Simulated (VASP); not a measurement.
# PtSe2 (Sudovikovite) with PBEsol: from relaxation to properties, part 2 of 5

How well does PBEsol reproduce what experiment finds for PtSe2 (Sudovikovite)? The cell is relaxed first, and properties follow on it. The start is a cell from a database of measured crystal structures.

VASP 6.6.1, plane waves and PAW; the level of theory is named at each step.

Still holding for the runs below: The k-mesh is coarse for a metal.

So far. Step 2 (Relaxing cell and atoms (PBEsol)): It ends with a largest force of 0.004 eV/Å and a pressure of 0.03 GPa. The volume lies -2.6 % from that of the database's start, which holds the thermal and zero-point expansion of its experiment. The relaxed cell has a = 3.758, c = 4.840 Å (conventional setting).

The database entry behind the starting cell has ideal inner coordinates that were not refined, so it need not match the best structure at ambient conditions.

### Step 3. Second relaxation

Level of this step: PBEsol; plane waves and PAW (Pt, Se) (VASP).

The basis stayed that of the start cell while the cell moved. A rerun from the cell reached resets it; the error of the finite cutoff stays. The mesh changes with the cell too.

Input file INCAR:

```
SYSTEM = PtSe2
PREC = Accurate
ENCUT = 400
EDIFF = 1E-06
NELM = 100
ISMEAR = 0
SIGMA = 0.05
LREAL = .FALSE.
ALGO = Normal
GGA = PS
NBANDS = 17
LASPH = .TRUE.
LORBIT = 11
LWAVE = .FALSE.
LCHARG = .FALSE.
KPAR = 2
IBRION = 2
NSW = 60
ISIF = 3
EDIFFG = -0.01
```

Input file POSCAR:

```
PtSe2
1.0
    3.7582134963      0.0000000000      0.0000000000
   -1.8791067482      3.2547083607      0.0000000000
    0.0000000000      0.0000000000      4.8404924810
Pt Se
1 2
Direct
    0.0000000000      0.0000000000      0.0000000000
    0.3333333333      0.6666666667      0.2630723775
    0.6666666667      0.3333333333      0.7369276225
```

Input file KPOINTS:

```
Automatic mesh
0
Gamma
8 8 6
0 0 0
```

PAW data sets: Pt and Se (PBE family, release 64).

Run with:

```
mpirun -np 2 vasp_std
```

The program printed:

```text
[banner, memory and clock lines left out]
running    2 mpi-ranks, on    1 nodes
 distrk:  each k-point on    1 cores,    2 groups
 distr:  one band on    1 cores,    1 groups

 POSCAR found type information on POSCAR PtSe
 POSCAR found :  2 types and       3 ions
 [... a notice as in an earlier step ...]

 LDA part: xc-table for (Slater+PW92), standard interpolation
 POSCAR, INCAR and KPOINTS ok, starting setup
 FFT: planning ... GRIDC
 FFT: planning ... GRID_SOFT
 FFT: planning ... GRID
 WAVECAR not read
 entering main loop
       N       E                     dE             d eps       ncg     rms          rms(c)
DAV:   1     0.890164689478E+02    0.89016E+02   -0.86716E+03  1748   0.911E+02
DAV:   2    -0.130279287455E+02   -0.10204E+03   -0.99528E+02  2126   0.196E+02
DAV:   3    -0.167050893022E+02   -0.36772E+01   -0.36559E+01  2047   0.378E+01
DAV:   4    -0.167282997653E+02   -0.23210E-01   -0.23205E-01  2152   0.334E+00
DAV:   5    -0.167285335363E+02   -0.23377E-03   -0.23375E-03  2106   0.315E-01    0.127E+01
DAV:   6    -0.161558352587E+02    0.57270E+00   -0.47718E+00  1734   0.196E+01    0.771E+00
DAV:   7    -0.159361296710E+02    0.21971E+00   -0.89601E-01  1748   0.932E+00    0.382E+00
DAV:   8    -0.159137418666E+02    0.22388E-01   -0.61835E-02  1838   0.167E+00    0.821E-01
DAV:   9    -0.159107372663E+02    0.30046E-02   -0.75699E-03  1923   0.827E-01    0.216E-01
DAV:  10    -0.159107509772E+02   -0.13711E-04   -0.11227E-03  1979   0.213E-01    0.380E-02
DAV:  11    -0.159107463964E+02    0.45808E-05   -0.68179E-05  2084   0.726E-02    0.228E-02
DAV:  12    -0.159107460176E+02    0.37880E-06   -0.43068E-06  1903   0.160E-02
   1 F= -.15910746E+02 E0= -.15910300E+02  d E =-.159107E+02
 curvature:   0.00 expect dE= 0.000E+00 dE for cont linesearch  0.000E+00
 trial: gam= 0.00000 g(F)=  0.121E-03 g(S)=  0.101E-03 ort = 0.000E+00 (trialstep = 0.100E+01)
 search vector abs. value=  0.222E-03
 bond charge predicted
       N       E                     dE             d eps       ncg     rms          rms(c)
DAV:   1    -0.159110576149E+02   -0.31122E-03   -0.10052E-02  1765   0.648E-01    0.621E-02
DAV:   2    -0.159109347901E+02    0.12282E-03   -0.51730E-04  1927   0.184E-01    0.397E-02
DAV:   3    -0.159109108565E+02    0.23934E-04   -0.97076E-05  1998   0.870E-02    0.187E-02
DAV:   4    -0.159109022307E+02    0.86258E-05   -0.24242E-05  1837   0.333E-02    0.718E-03
DAV:   5    -0.159109021461E+02    0.84534E-07   -0.17959E-06  1396   0.915E-03
   2 F= -.15910902E+02 E0= -.15910454E+02  d E =-.156129E-03
[...]
3 F= -.15910930E+02 E0= -.15910481E+02  d E =-.184088E-03
[...]
4 F= -.15910897E+02 E0= -.15910448E+02  d E =0.326657E-04
 trial-energy change:    0.000033  1 .order    0.000032   -0.000075    0.000140
 step:   0.3943(harm=  0.3943)  dis= 0.00011  next Energy=   -15.910943 (dE=-0.132E-04)
 bond charge predicted
       N       E                     dE             d eps       ncg     rms          rms(c)
DAV:   1    -0.159111530508E+02   -0.25564E-03   -0.48127E-03  1729   0.549E-01    0.936E-02
DAV:   2    -0.159109905075E+02    0.16254E-03   -0.80307E-04  1841   0.272E-01    0.549E-02
DAV:   3    -0.159109496996E+02    0.40808E-04   -0.88784E-05  1759   0.906E-02    0.229E-02
DAV:   4    -0.159109415153E+02    0.81843E-05   -0.41020E-05  1843   0.372E-02    0.822E-03
DAV:   5    -0.159109417695E+02   -0.25419E-06   -0.12625E-06  1257   0.929E-03
   5 F= -.15910942E+02 E0= -.15910493E+02  d E =-.116634E-04
 curvature:  -0.26 expect dE=-0.162E-06 dE for cont linesearch -0.547E-07
 trial: gam=-0.06054 g(F)=  0.365E-07 g(S)=  0.595E-06 ort = 0.431E-05 (trialstep = 0.979E+00)
 search vector abs. value=  0.429E-06
 reached required accuracy - stopping structural energy minimisation
```

Run time: 22 s. Hardware: 2 MPI ranks of Intel Xeon 6975P-C (Granite Rapids), shared host; peak memory 0.36 GiB.

Parts of OUTCAR (step 3):

```text
  LATTYP: Found a hexagonal cell.
 ALAT       =     3.7582134963
 C/A-ratio  =     1.2879769832

The static configuration has the point symmetry D_3d.

 Found     50 irreducible k-points:

   k-points           NKPTS =     50   k-points in BZ     NKDIM =     50   number of bands    NBANDS=     17

   dimension x,y,z NGX =    28 NGY =   28 NGZ =   32
   dimension x,y,z NGXF=    56 NGYF=   56 NGZF=   64

   ENCUT  =  400.0 eV  29.40 Ry    5.42 a.u.   6.13  6.13  7.89*2*pi/ulx,y,z

   NELECT =      22.0000    total number of electrons

 E-fermi :   6.6300

 k-point     1 :       0.0000    0.0000    0.0000
  band No.  band energies     occupation
    ...
      6       2.7739      2.00000
      7       2.7739      2.00000
      8       4.1519      2.00000
      9       5.6028      2.00000
     10       5.6028      2.00000
     11       7.4032      0.00000
     12       7.7738      0.00000
     13       7.7738      0.00000
     14       9.8549      0.00000
     15      10.6876      0.00000
    ...

 k-point     2 :       0.1250    0.0000    0.0000
  band No.  band energies     occupation
    ...
      7       2.6584      2.00000
      8       3.7710      2.00000
      9       5.0330      2.00000
     10       5.3474      2.00000
     11       6.4466      2.00000
     12       7.9701      0.00000
     13       8.1704      0.00000
     14      10.8587      0.00000
     15      11.6144      0.00000
     16      13.3392      0.00000
    ...

  Total        0.0023036      0.0023036      0.0051350     -0.0000000     -0.0000000      0.0000000
  in kB        0.0623073      0.0623073      0.1388900     -0.0000000     -0.0000000      0.0000000
  external PRESSURE =       0.0878349 kB  Pullay stress =       0.0000000 kB

  energy-cutoff  :      400.00
  volume of cell :       59.24
      direct lattice vectors                 reciprocal lattice vectors
     3.762358148 -0.000000000  0.000000000     0.265790752  0.153454362 -0.000000000
    -1.881179074  3.258297734 -0.000000000     0.000000000  0.306908724 -0.000000000
     0.000000000  0.000000000  4.832030874    -0.000000000  0.000000000  0.206952320

 POSITION                                       TOTAL-FORCE (eV/Angst)
 -----------------------------------------------------------------------------------
      0.00000      0.00000      0.00000        -0.000000      0.000000      0.000000
     -0.00000      2.17220      1.26828        -0.000000     -0.000000     -0.000615
      1.88118      1.08610      3.56375         0.000000      0.000000      0.000615
 -----------------------------------------------------------------------------------
    total drift:                               -0.000000      0.000000     -0.000000

  FREE ENERGIE OF THE ION-ELECTRON SYSTEM (eV)
  ---------------------------------------------------
  free  energy   TOTEN  =       -15.9109417695 eV

  energy  without entropy=      -15.9100443038  energy(sigma->0) =      -15.91049304

 total charge
# of ion       s       p       d       tot
------------------------------------------
    1        0.674   0.686   8.034   9.395
    2        1.489   2.208   0.072   3.768
    3        1.489   2.208   0.072   3.768
--------------------------------------------------
tot          3.652   5.101   8.179  16.932

[... 2 parts as in an earlier step ...]

[... 7 further parts left out ...]
```

Relaxation path:

```tsv
step	energy less that of the first step (eV)	largest force (eV/Å)	pressure (GPa)	volume (Å³)
1	0.0000	0.0354	-0.01	59.21
2	-0.0002	0.0108	0.06	59.20
3	-0.0002	0.0047	0.10	59.20
4	-0.0002	0.0102	-0.18	59.31
5	-0.0002	0.0006	0.01	59.24
```

```tsv
conventional cell, symmetrised	before	after	change
a (Å)	3.758	3.762	+0.1 %
b (Å)	3.758	3.762	+0.1 %
c (Å)	4.840	4.832	-0.2 %
volume (Å³/atom)	19.74	19.75	+0.0 %
```

Final coordinates:

```xyz
3
Lattice="3.7624 0.0000 0.0000 -1.8812 3.2583 0.0000 0.0000 0.0000 4.8320" Properties=species:S:1:pos:R:3 pbc="T T T"
Pt    0.0000    0.0000    0.0000
Se    0.0000    2.1722    1.2683
Se    1.8812    1.0861    3.5637
```

Numbers from this step:

```yaml
irreducible_k_points: 50
fermi_energy: 6.63 eV
pressure: 0.008783 GPa
scf_cycles_over_all_ionic_steps: 32
```

It ends with a largest force of 0.001 eV/Å and a pressure of 0.01 GPa. The volume moved by only 0.05 %, so the volume is settled.

### Step 4. Single point with fields (PBEsol)

The relaxed cell gets a fresh self-consistent run, on a basis set for its own volume, to fix the density and to check the remaining stress.

Edit INCAR of step 3 so:

```diff
@@ -14,7 +14,5 @@
 LWAVE = .FALSE.
-LCHARG = .FALSE.
-KPAR = 2
-IBRION = 2
-NSW = 60
-ISIF = 3
-EDIFFG = -0.01
+LCHARG = .TRUE.
+ISIF = 2
+LELF = .TRUE.
+LVHAR = .TRUE.
```

Input file POSCAR:

```
PtSe2
1.0
    3.7623581480      0.0000000000      0.0000000000
   -1.8811790741      3.2582977344      0.0000000000
    0.0000000000      0.0000000000      4.8320308740
Pt Se
1 2
Direct
    0.0000000000      0.0000000000      0.0000000000
    0.3333333333      0.6666666667      0.2624743904
    0.6666666667      0.3333333333      0.7375256096
```

KPOINTS is that of step 3.

Run with:

```
mpirun -np 2 vasp_std
```

The program printed:

```text
[banner, memory and clock lines left out]
running    2 mpi-ranks, on    1 nodes
 distrk:  each k-point on    2 cores,    1 groups
 distr:  one band on    1 cores,    2 groups

 POSCAR found type information on POSCAR PtSe
 POSCAR found :  2 types and       3 ions
 [... a notice as in an earlier step ...]

 LDA part: xc-table for (Slater+PW92), standard interpolation
|                                                                             |
|           W    W    AA    RRRRR   N    N  II  N    N   GGGG   !!!           |
|           W    W   A  A   R    R  NN   N  II  NN   N  G    G  !!!           |
|           W    W  A    A  R    R  N N  N  II  N N  N  G       !!!           |
|           W WW W  AAAAAA  RRRRR   N  N N  II  N  N N  G  GGG   !            |
|           WW  WW  A    A  R   R   N   NN  II  N   NN  G    G                |
|           W    W  A    A  R    R  N    N  II  N    N   GGGG   !!!           |
|                                                                             |
|     The number of bands has been changed from the values supplied in        |
|     The orbitals not found in the WAVECAR file will be initialized with     |
|     random numbers, which is usually adequate. For correlated               |
|     calculations, however, you should redo the groundstate calculation.     |
|     I found NBANDS = 17. Now, NBANDS = 18.                                  |
|                                                                             |

 POSCAR, INCAR and KPOINTS ok, starting setup
 FFT: planning ... GRIDC
 FFT: planning ... GRID_SOFT
 FFT: planning ... GRID
 WAVECAR not read
 entering main loop
       N       E                     dE             d eps       ncg     rms          rms(c)
DAV:   1     0.868185261380E+02    0.86819E+02   -0.85892E+03  1904   0.863E+02
DAV:   2    -0.128002841315E+02   -0.99619E+02   -0.96481E+02  2248   0.187E+02
DAV:   3    -0.167032972857E+02   -0.39030E+01   -0.38771E+01  2142   0.369E+01
DAV:   4    -0.167297325994E+02   -0.26435E-01   -0.26427E-01  2286   0.338E+00
DAV:   5    -0.167299845949E+02   -0.25200E-03   -0.25199E-03  2092   0.320E-01    0.127E+01
DAV:   6    -0.161584415416E+02    0.57154E+00   -0.44751E+00  1862   0.185E+01    0.772E+00
DAV:   7    -0.159367867860E+02    0.22165E+00   -0.83950E-01  1850   0.877E+00    0.383E+00
DAV:   8    -0.159136315053E+02    0.23155E-01   -0.55364E-02  1986   0.155E+00    0.804E-01
DAV:   9    -0.159109439975E+02    0.26875E-02   -0.65186E-03  1944   0.741E-01    0.208E-01
DAV:  10    -0.159109641280E+02   -0.20130E-04   -0.10216E-03  2024   0.196E-01    0.378E-02
DAV:  11    -0.159109575855E+02    0.65425E-05   -0.62800E-05  2208   0.677E-02    0.221E-02
DAV:  12    -0.159109573116E+02    0.27385E-06   -0.40132E-06  2042   0.140E-02
   1 F= -.15910957E+02 E0= -.15910509E+02  d E =-.896997E-03
```

The job ended after 9.4 s (2 MPI ranks; peak memory 0.29 GiB; 16 s of CPU time).

Parts of OUTCAR (step 4):

```text
  LATTYP: Found a hexagonal cell.
 ALAT       =     3.7623581480
 C/A-ratio  =     1.2843091178

The static configuration has the point symmetry D_3d.

 Found     50 irreducible k-points:

   k-points           NKPTS =     50   k-points in BZ     NKDIM =     50   number of bands    NBANDS=     18

   ENCUT  =  400.0 eV  29.40 Ry    5.42 a.u.   6.14  6.14  7.88*2*pi/ulx,y,z

   NELECT =      22.0000    total number of electrons

 E-fermi :   6.6299

 k-point     1 :       0.0000    0.0000    0.0000
  band No.  band energies     occupation
    ...
      6       2.7736      2.00000
      7       2.7736      2.00000
      8       4.1516      2.00000
      9       5.6030      2.00000
     10       5.6030      2.00000
     11       7.4033      0.00000
     12       7.7738      0.00000
     13       7.7738      0.00000
     14       9.8548      0.00000
     15      10.6876      0.00000
    ...

 k-point     2 :       0.1250    0.0000    0.0000
  band No.  band energies     occupation
    ...
      7       2.6582      2.00000
      8       3.7708      2.00000
      9       5.0330      2.00000
     10       5.3475      2.00000
     11       6.4466      2.00000
     12       7.9701      0.00000
     13       8.1704      0.00000
     14      10.8586      0.00000
     15      11.6144      0.00000
     16      13.3392      0.00000
    ...

  Total        0.0050895      0.0050895      0.0043071     -0.0000000      0.0000000     -0.0000000
  in kB        0.1376586      0.1376586      0.1164975     -0.0000000      0.0000000     -0.0000000
  external PRESSURE =       0.1306049 kB  Pullay stress =       0.0000000 kB

  energy-cutoff  :      400.00
  volume of cell :       59.24
      direct lattice vectors                 reciprocal lattice vectors
     3.762358148  0.000000000  0.000000000     0.265790752  0.153454362  0.000000000
    -1.881179074  3.258297734  0.000000000     0.000000000  0.306908724  0.000000000
     0.000000000  0.000000000  4.832030874     0.000000000  0.000000000  0.206952320

 POSITION                                       TOTAL-FORCE (eV/Angst)
 -----------------------------------------------------------------------------------
      0.00000      0.00000      0.00000         0.000000      0.000000      0.000000
     -0.00000      2.17220      1.26828        -0.000000      0.000000     -0.000473
      1.88118      1.08610      3.56375         0.000000     -0.000000      0.000473
 -----------------------------------------------------------------------------------
    total drift:                               -0.000000      0.000000      0.000000

  FREE ENERGIE OF THE ION-ELECTRON SYSTEM (eV)
  ---------------------------------------------------
  free  energy   TOTEN  =       -15.9109573116 eV

  energy  without entropy=      -15.9100603144  energy(sigma->0) =      -15.91050881

 total charge
# of ion       s       p       d       tot
------------------------------------------
    1        0.674   0.686   8.035   9.395
    2        1.489   2.207   0.072   3.768
    3        1.489   2.207   0.072   3.768
--------------------------------------------------
tot          3.652   5.101   8.179  16.932

[... 3 parts as in an earlier step ...]

[... 6 further parts left out ...]
```

Numbers from this step:

* SCF cycles: 12
* bands: 18
* Fermi energy: 6.630 eV
* pressure: 0.01306 GPa

Valence electrons inside each PAW sphere by angular momentum. Sphere charges, by row:

```tsv
atom	s (e)	p (e)	d (e)	tot (e)
Pt1	0.674	0.686	8.035	9.395
Se2	1.489	2.207	0.072	3.768
Se3	1.489	2.207	0.072	3.768
```

Valence density in the ac plane at fractional y = 0.000, with atoms of Pt within 0.2 Å of it. It is the smooth field of the valence electrons, not physical close to the nuclei.

Values in e/Å³, 17 rows by 14 columns, each cell a mean:
```
3.1 2.6 1.9 1.0 0.5 0.3 0.2 0.2 0.2 0.3 0.6 1.3 2.0 2.8
2.4 2.0 1.4 0.7 0.4 0.3 0.2 0.2 0.3 0.3 0.5 0.9 1.5 2.1
1.3 1.1 0.7 0.4 0.3 0.3 0.3 0.3 0.3 0.3 0.4 0.5 0.8 1.2
0.5 0.5 0.4 0.3 0.3 0.3 0.3 0.3 0.3 0.3 0.3 0.3 0.4 0.5
0.2 0.2 0.2 0.2 0.2 0.3 0.3 0.3 0.3 0.3 0.2 0.2 0.2 0.2
0.1 0.1 0.1 0.1 0.2 0.2 0.3 0.3 0.3 0.2 0.2 0.1 0.1 0.1
0.0 0.0 0.1 0.1 0.1 0.2 0.2 0.2 0.2 0.1 0.1 0.1 0.1 0.0
0.0 0.0 0.0 0.1 0.1 0.1 0.2 0.2 0.1 0.1 0.1 0.1 0.0 0.0
0.0 0.0 0.0 0.1 0.1 0.1 0.1 0.2 0.1 0.1 0.1 0.1 0.0 0.0
0.0 0.0 0.1 0.1 0.1 0.1 0.2 0.2 0.2 0.1 0.1 0.1 0.0 0.0
0.1 0.1 0.1 0.1 0.1 0.2 0.2 0.3 0.2 0.2 0.1 0.1 0.1 0.1
0.2 0.2 0.1 0.2 0.2 0.3 0.3 0.3 0.3 0.2 0.2 0.2 0.1 0.2
0.4 0.3 0.3 0.3 0.3 0.3 0.3 0.3 0.3 0.3 0.3 0.3 0.3 0.3
1.1 0.9 0.6 0.4 0.3 0.3 0.3 0.3 0.3 0.3 0.3 0.4 0.7 0.9
2.0 1.7 1.1 0.6 0.4 0.3 0.3 0.3 0.3 0.3 0.4 0.7 1.2 1.8
2.9 2.5 1.7 0.9 0.5 0.3 0.2 0.2 0.2 0.3 0.5 1.2 1.9 2.6
3.5 2.9 2.1 1.1 0.5 0.3 0.2 0.2 0.2 0.3 0.6 1.4 2.3 3.1
```
Columns run along a (3.8 Å), rows up along c (4.8 Å). Atoms in or near the plane, at fractional coordinates: Pt at (0.00, 0.00).

Electrostatic potential energy in the ac plane at fractional y = 0.000, with atoms of Pt within 0.2 Å of it. With pseudopotentials it is smooth inside the atoms' cores, unlike the true potential.

Ten even steps from '0' (-64 eV) to '9' (4 eV), each cell a mean:
```
00158999998410
01378999998631
45789999999865
88999988999988
99999988999999
99999999999999
99999999999999
99999999999999
99999999999999
99999999999999
99999999999999
99999988999999
89999988899999
56799999999876
23579999998742
00268999998410
00158999997300
```
Columns run along a (3.8 Å; values clipped at the 3rd and 97th percentile), rows up along c (4.8 Å). Atoms in or near the plane, at fractional coordinates: Pt at (0.00, 0.00).

ELF in the ac plane at fractional y = 0.000, with atoms of Pt within 0.2 Å of it. It is the smooth field of the valence electrons, not physical close to the nuclei.

Ten even steps from '_' (0.00) to '@' (0.66), each cell a mean:
```
____..====--------==++==..__
....--====++++++++++++==::..
++++++++++####%%####++==++++
**++==++**%%@@@@@@%%**====++
==----==**%%@@@@@@%%**==----
::::::--++##@@@@%%##++--::::
____....--++******==--....__
________..::------::..______
________..::::--::::..______
______..::==++++++--::..____
......--==##%%%%%%**==::....
------==**%%@@@@@@%%**------
++====++**%%@@@@@@%%**====++
**++++++**##%%%%%%##++==++++
::--==++++********++++==----
____::======------======..__
..__..====--::::::--++--____
```
Columns run along a (3.8 Å), rows up along c (4.8 Å). Atoms in or near the plane, at fractional coordinates: Pt at (0.00, 0.00).

In this run the pressure is 0.01 GPa, small enough to go on.

(Continued in part 3 of 5.)

[Lines on the potential files, build, host, timing and source positions are cut from VASP's logs without a mark.]

[Logs are printed without paths, hosts, clocks, repeated set-up lines and the standing remarks that a program may print on its own settings, such as how far it seeks lower states.]

[Hosts, paths, dates, database ids (printed as entryN), source tags and the programs' standing remarks are cut or masked in the printed files.]

[A measured line is paired with the nearest computed mode of its activity, which favours agreement.]

[In band tables of VASP the shares of atoms and orbitals are scaled to a sum of 1 inside the atoms' spheres.]
